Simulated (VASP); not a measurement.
# YZn (Pm-3m) in VASP: further runs

The runs below take YZn through single point, with PBEsol.

Everything below comes from runs of VASP 6.6.1. Logs are shortened: lines on timing, memory, paths and dates and some standing lists are left out, and cuts for length are marked.

### Step 1. The cell of the first run

The structure is cubic, space group Pm-3m (No. 221). Conventional cell: a = 3.333 Å, b = 3.333 Å, c = 3.333 Å, α = 90.00°, β = 90.00°, γ = 90.00°. Within 3.8 Å of Y (site symmetry m-3m) lie 8 Zn at 2.89 Å and 6 Y at 3.33 Å. Zn (site symmetry m-3m) has 8 Y at 2.89 Å and 6 Zn at 3.33 Å within 3.8 Å.

### Step 2. Single point, PBEsol

The input, INCAR:

```
SYSTEM = YZn
  PREC = Accurate
  ENCUT = 520
  EDIFF = 1E-6
  ISMEAR = -1
  SIGMA = 0.05
  LREAL = .False.
  LASPH = .True.
  NELM = 60
  ALGO = Normal
  ISIF = 2
  LWAVE = .False.
  LCHARG = .False.
  GGA = PS
  NBANDS = 18
```

The input, KPOINTS:

```
Automatic mesh
0
Gamma
  14 14 14
  0 0 0
```

The input, POSCAR:

```
YZn
1.0
    3.3329629956      0.0000000000      0.0000000000
    0.0000000000      3.3329629956      0.0000000000
    0.0000000000      0.0000000000      3.3329629956
Y Zn
1 1
Direct
    0.0000000000      0.0000000000      0.0000000000
    0.5000000000      0.5000000000      0.5000000000
```

Potentials or basis: VASP PAW PBE potentials, release 64 (Y_sv, Zn).

Command:

```
$ cat potpaw_PBE.64/Y_sv/POTCAR potpaw_PBE.64/Zn/POTCAR > POTCAR
$ mpirun -np 1 vasp_std > vasp.out
```

OUTCAR:

```text
SYSTEM = YZn
   PREC = Accurate
   ENCUT = 520
   EDIFF = 1E-6
   ISMEAR = -1
   LREAL = .False.
   LASPH = .True.
   NELM = 60
   ISIF = 2
   GGA = PS

 ion  position               nearest neighbor table
   1  0.000  0.000  0.000-   2 2.89   2 2.89   2 2.89   2 2.89   2 2.89   2 2.89   2 2.89   2 2.89

   2  0.500  0.500  0.500-   1 2.89   1 2.89   1 2.89   1 2.89   1 2.89   1 2.89   1 2.89   1 2.89

  LATTYP: Found a simple cubic cell.
 ALAT       =     3.3329629956

  Lattice vectors:

 A1 = (   3.3329629956,   0.0000000000,   0.0000000000)
 A2 = (   0.0000000000,   3.3329629956,   0.0000000000)
 A3 = (   0.0000000000,   0.0000000000,   3.3329629956)

Analysis of symmetry for initial positions (statically):
=====================================================================
 Subroutine PRICEL returns:
 Original cell was already a primitive cell.

 Routine SETGRP: Setting up the symmetry group for a
 simple cubic supercell.

 Subroutine GETGRP returns: Found 48 space group operations
 (whereof 48 operations were pure point group operations)
 out of a pool of 48 trial point group operations.

The static configuration has the point symmetry O_h .

Analysis of symmetry for dynamics (positions and initial velocities):
=====================================================================
 Subroutine PRICEL returns:
 Original cell was already a primitive cell.

 Routine SETGRP: Setting up the symmetry group for a
 simple cubic supercell.

 Subroutine GETGRP returns: Found 48 space group operations
 (whereof 48 operations were pure point group operations)
 out of a pool of 48 trial point group operations.

The dynamic configuration has the point symmetry O_h .

 Subroutine INISYM returns: Found 48 space group operations
 (whereof 48 operations are pure point group operations),
 and found     1 'primitive' translations

----------------------------------------------------------------------------------------

                                     Primitive cell

  volume of cell :      37.0247

  direct lattice vectors                    reciprocal lattice vectors
     3.332962996  0.000000000  0.000000000     0.300033334  0.000000000  0.000000000
     0.000000000  3.332962996  0.000000000     0.000000000  0.300033334  0.000000000
     0.000000000  0.000000000  3.332962996     0.000000000  0.000000000  0.300033334

  length of vectors
[... 78 lines left out ...]
   LSORBIT =      F    spin-orbit coupling
   LASPH  =      T    aspherical Exc in radial PAW
   ENCUT  =  520.0 eV  38.22 Ry    6.18 a.u.   6.20  6.20  6.20*2*pi/ulx,y,z
   NELM   =     60;   NELMIN=  2; NELMDL= -5     # of ELM steps
   EDIFF  = 0.1E-05   stopping-criterion for ELM
   LREAL  =      F    real-space projection
   EDIFFG = 0.1E-04   stopping-criterion for IOM
   NSW    =      0    number of steps for IOM
   IBRION =     -1    ionic relax: 0-MD 1-quasi-New 2-CG
   NFREE  =      0    steps in history (QN), initial steepest desc. (CG)
   ISIF   =      2    stress and relaxation
   ISYM   =      2    0-nonsym 1-usesym 2-fastsym
   POTIM  = 0.5000    time-step for ionic-motion
   TEBEG  =    0.0;   TEEND  =   0.0 temperature during run
   PSTRESS=    0.0 pullay stress
   NELECT =      23.0000    total number of electrons
   NUPDOWN=      -1.0000    fix difference up-down
   EMIN   =  10.00;   EMAX   =-10.00  energy-range for DOS
   EFERMI =   0.00;   METHOD = LEGACY
   ISMEAR =    -1;   SIGMA  =   0.05  broadening in eV -4-tet -1-fermi 0-gaus
   EFERMI_NEDOS =   21; number of points for ismear=-14 and -15
   IALGO  =     38    algorithm
   IMIX   =      4    mixing-type and parameters
     AMIX     =   0.40;   BMIX     =  1.00
     AMIX_MAG =   1.60;   BMIX_MAG =  1.00
  volume/ion in A,a.u.               =      18.51       124.93
  Fermi-wavevector in a.u.,A,eV,Ry     =   1.396862  2.639687 26.548021  1.951224
  Thomas-Fermi vector in A             =   2.520175
   LORBIT       =      0    0 simple, 1 ext, 2 COOP (PROOUT), +10 PAW based schemes
   GGA     = PS    functional components
   LHFCALC =     F    Hartree Fock is set to
   AEXX    =    0.0000 exact exchange contribution
   IVDW    =     0    specifies the selected vdW correction
   LEPSILON=     F    determine dielectric tensor
   LRPA    =     F    only Hartree local field effects (RPA)
 non-spin polarized calculation
  energy-cutoff  :      520.00
  volume of cell :       37.02
 maximum number of plane-waves:      1021
 NGX is ok and might be reduce to    28
   NGX = 13   NGY = 13   NGZ = 13

 number of electron      22.9999994 magnetization

 Free energy of the ion-electron system (eV)
  ---------------------------------------------------
  ext. energy  EPLUGINS =         0.00000000
  ---------------------------------------------------
  free energy    TOTEN  =        -8.86519269 eV

  energy without entropy =       -8.84543237  energy(sigma->0) =       -8.85531253

 E-fermi :   4.2546     XC(G=0): -11.4565

 val. band max:        4.2523304720   @ k =   0.2143   0.2143   0.1429
 cond. band min:       4.2583502049   @ k =   0.2143   0.0714   0.0714
 fundamental gap:      0.0060197328
 Fermi energy:         4.2546466906

 k-point     1 :       0.0000    0.0000    0.0000
  band No.  band energies     occupation
      1     -37.7917      2.00000
      2     -17.6100      2.00000
      3     -17.6100      2.00000
      4     -17.6100      2.00000
      5      -3.5600      2.00000
      6      -3.3086      2.00000
[... 481 lines left out ...]
      5      -3.1835      2.00000
      6      -3.1136      2.00000
[... 10 lines left out ...]
     17      12.2987      0.00000
     18      14.3418      0.00000

 [... further k-points ...]

------------------------ aborting loop because EDIFF is reached ----------------------------------------

  FORCE on cell =-STRESS in cart. coord.  units (eV):
  Direction    XX          YY          ZZ          XY          YZ          ZX
  --------------------------------------------------------------------------------------
  -------------------------------------------------------------------------------------
  Total        3.4457480      3.4457480      3.4457480     -0.0000000     -0.0000000      0.0000000
  in kB      149.1085740    149.1085740    149.1085740     -0.0000000     -0.0000000      0.0000000
  external PRESSURE =     149.1085740 kB  Pullay stress =       0.0000000 kB

 VOLUME and BASIS-vectors are now :
 -----------------------------------------------------------------------------
  energy-cutoff  :      520.00
  volume of cell :       37.02
      direct lattice vectors                 reciprocal lattice vectors
     3.332962996  0.000000000  0.000000000     0.300033334  0.000000000  0.000000000
     0.000000000  3.332962996  0.000000000     0.000000000  0.300033334  0.000000000
     0.000000000  0.000000000  3.332962996     0.000000000  0.000000000  0.300033334

 POSITION                                       TOTAL-FORCE (eV/Angst)
 -----------------------------------------------------------------------------------
      0.00000      0.00000      0.00000         0.000000      0.000000      0.000000
      1.66648      1.66648      1.66648         0.000000      0.000000      0.000000
 -----------------------------------------------------------------------------------
    total drift:                                0.000000      0.000000      0.000000

  FREE ENERGIE OF THE ION-ELECTRON SYSTEM (eV)
  ---------------------------------------------------
  free  energy   TOTEN  =        -8.8651926904 eV

  energy  without entropy=       -8.8454323682  energy(sigma->0) =       -8.85531253
```

OSZICAR:

```text
N       E                     dE             d eps       ncg     rms          rms(c)
DAV:   1     0.113412171475E+03    0.11341E+03   -0.11690E+04  4328   0.159E+03
DAV:   2    -0.383677079018E+01   -0.11725E+03   -0.11420E+03  4600   0.317E+02
DAV:   3    -0.920205080703E+01   -0.53653E+01   -0.53035E+01  5208   0.651E+01
DAV:   4    -0.933226111182E+01   -0.13021E+00   -0.12975E+00  5672   0.771E+00
DAV:   5    -0.933430322041E+01   -0.20421E-02   -0.20416E-02  5236   0.891E-01    0.377E+01
DAV:   6    -0.891968876736E+01    0.41461E+00   -0.14158E+00  4686   0.192E+01    0.211E+01
DAV:   7    -0.889380523950E+01    0.25884E-01   -0.65139E-01  6124   0.880E+00    0.509E+00
DAV:   8    -0.886841589598E+01    0.25389E-01   -0.12206E-01  4916   0.525E+00    0.100E+00
DAV:   9    -0.886531467490E+01    0.31012E-02   -0.27882E-02  4780   0.121E+00    0.367E-01
DAV:  10    -0.886518945051E+01    0.12522E-03   -0.22060E-03  5102   0.375E-01    0.812E-02
DAV:  11    -0.886519203200E+01   -0.25815E-05   -0.85954E-05  5450   0.124E-01    0.120E-02
DAV:  12    -0.886519269044E+01   -0.65844E-06   -0.46862E-06  4938   0.234E-02
   1 F= -.88651927E+01 E0= -.88553125E+01  d E =-.197603E-01
```

stdout:

```text
POSCAR found type information on POSCAR Y Zn
 POSCAR found :  2 types and       2 ions
 scaLAPACK will be used
 -----------------------------------------------------------------------------
|                                                                             |
|                                                                             |
|     You enforced a specific xc type in the INCAR file but a different       |
|     I HOPE YOU KNOW WHAT YOU ARE DOING!                                     |
|                                                                             |
 -----------------------------------------------------------------------------

 LDA part: xc-table for (Slater+PW92), standard interpolation
 POSCAR, INCAR and KPOINTS ok, starting setup
 FFT: planning ... GRIDC
 FFT: planning ... GRID_SOFT
 FFT: planning ... GRID
 WAVECAR not read
 entering main loop
```

Run time: 46 s. Hardware: 1 thread of Intel Xeon 6975P-C (Granite Rapids), shared host; peak memory 0.24 GiB.

Results:

- Free energy: -8.8652 eV
- Pressure: 14.9 GPa
- Band gap on the k mesh: zero (an odd number of electrons rules out a gap without spin polarisation)

Levels at points of the mesh, in eV from the Fermi level:
```tsv
k point	band 10	band 11	band 12	band 13	band 14	band 15
(0.00, 0.00, 0.00)	-7.22	-0.20	-0.20	5.25	5.25	5.25
(0.50, 0.00, 0.00)	-4.06	-3.80	0.25	1.53	1.53	5.39
(0.50, 0.50, 0.00)	-4.45	0.09	0.09	0.34	3.34	3.34
(0.50, 0.50, 0.50)	-2.53	-2.53	-2.53	-0.03	6.69	6.69
```

Caveat: the cell stands under pressure; the PAW data sets were made with another functional, which shifts forces and pressure a little.

(Part 1 of 2 ends here.)
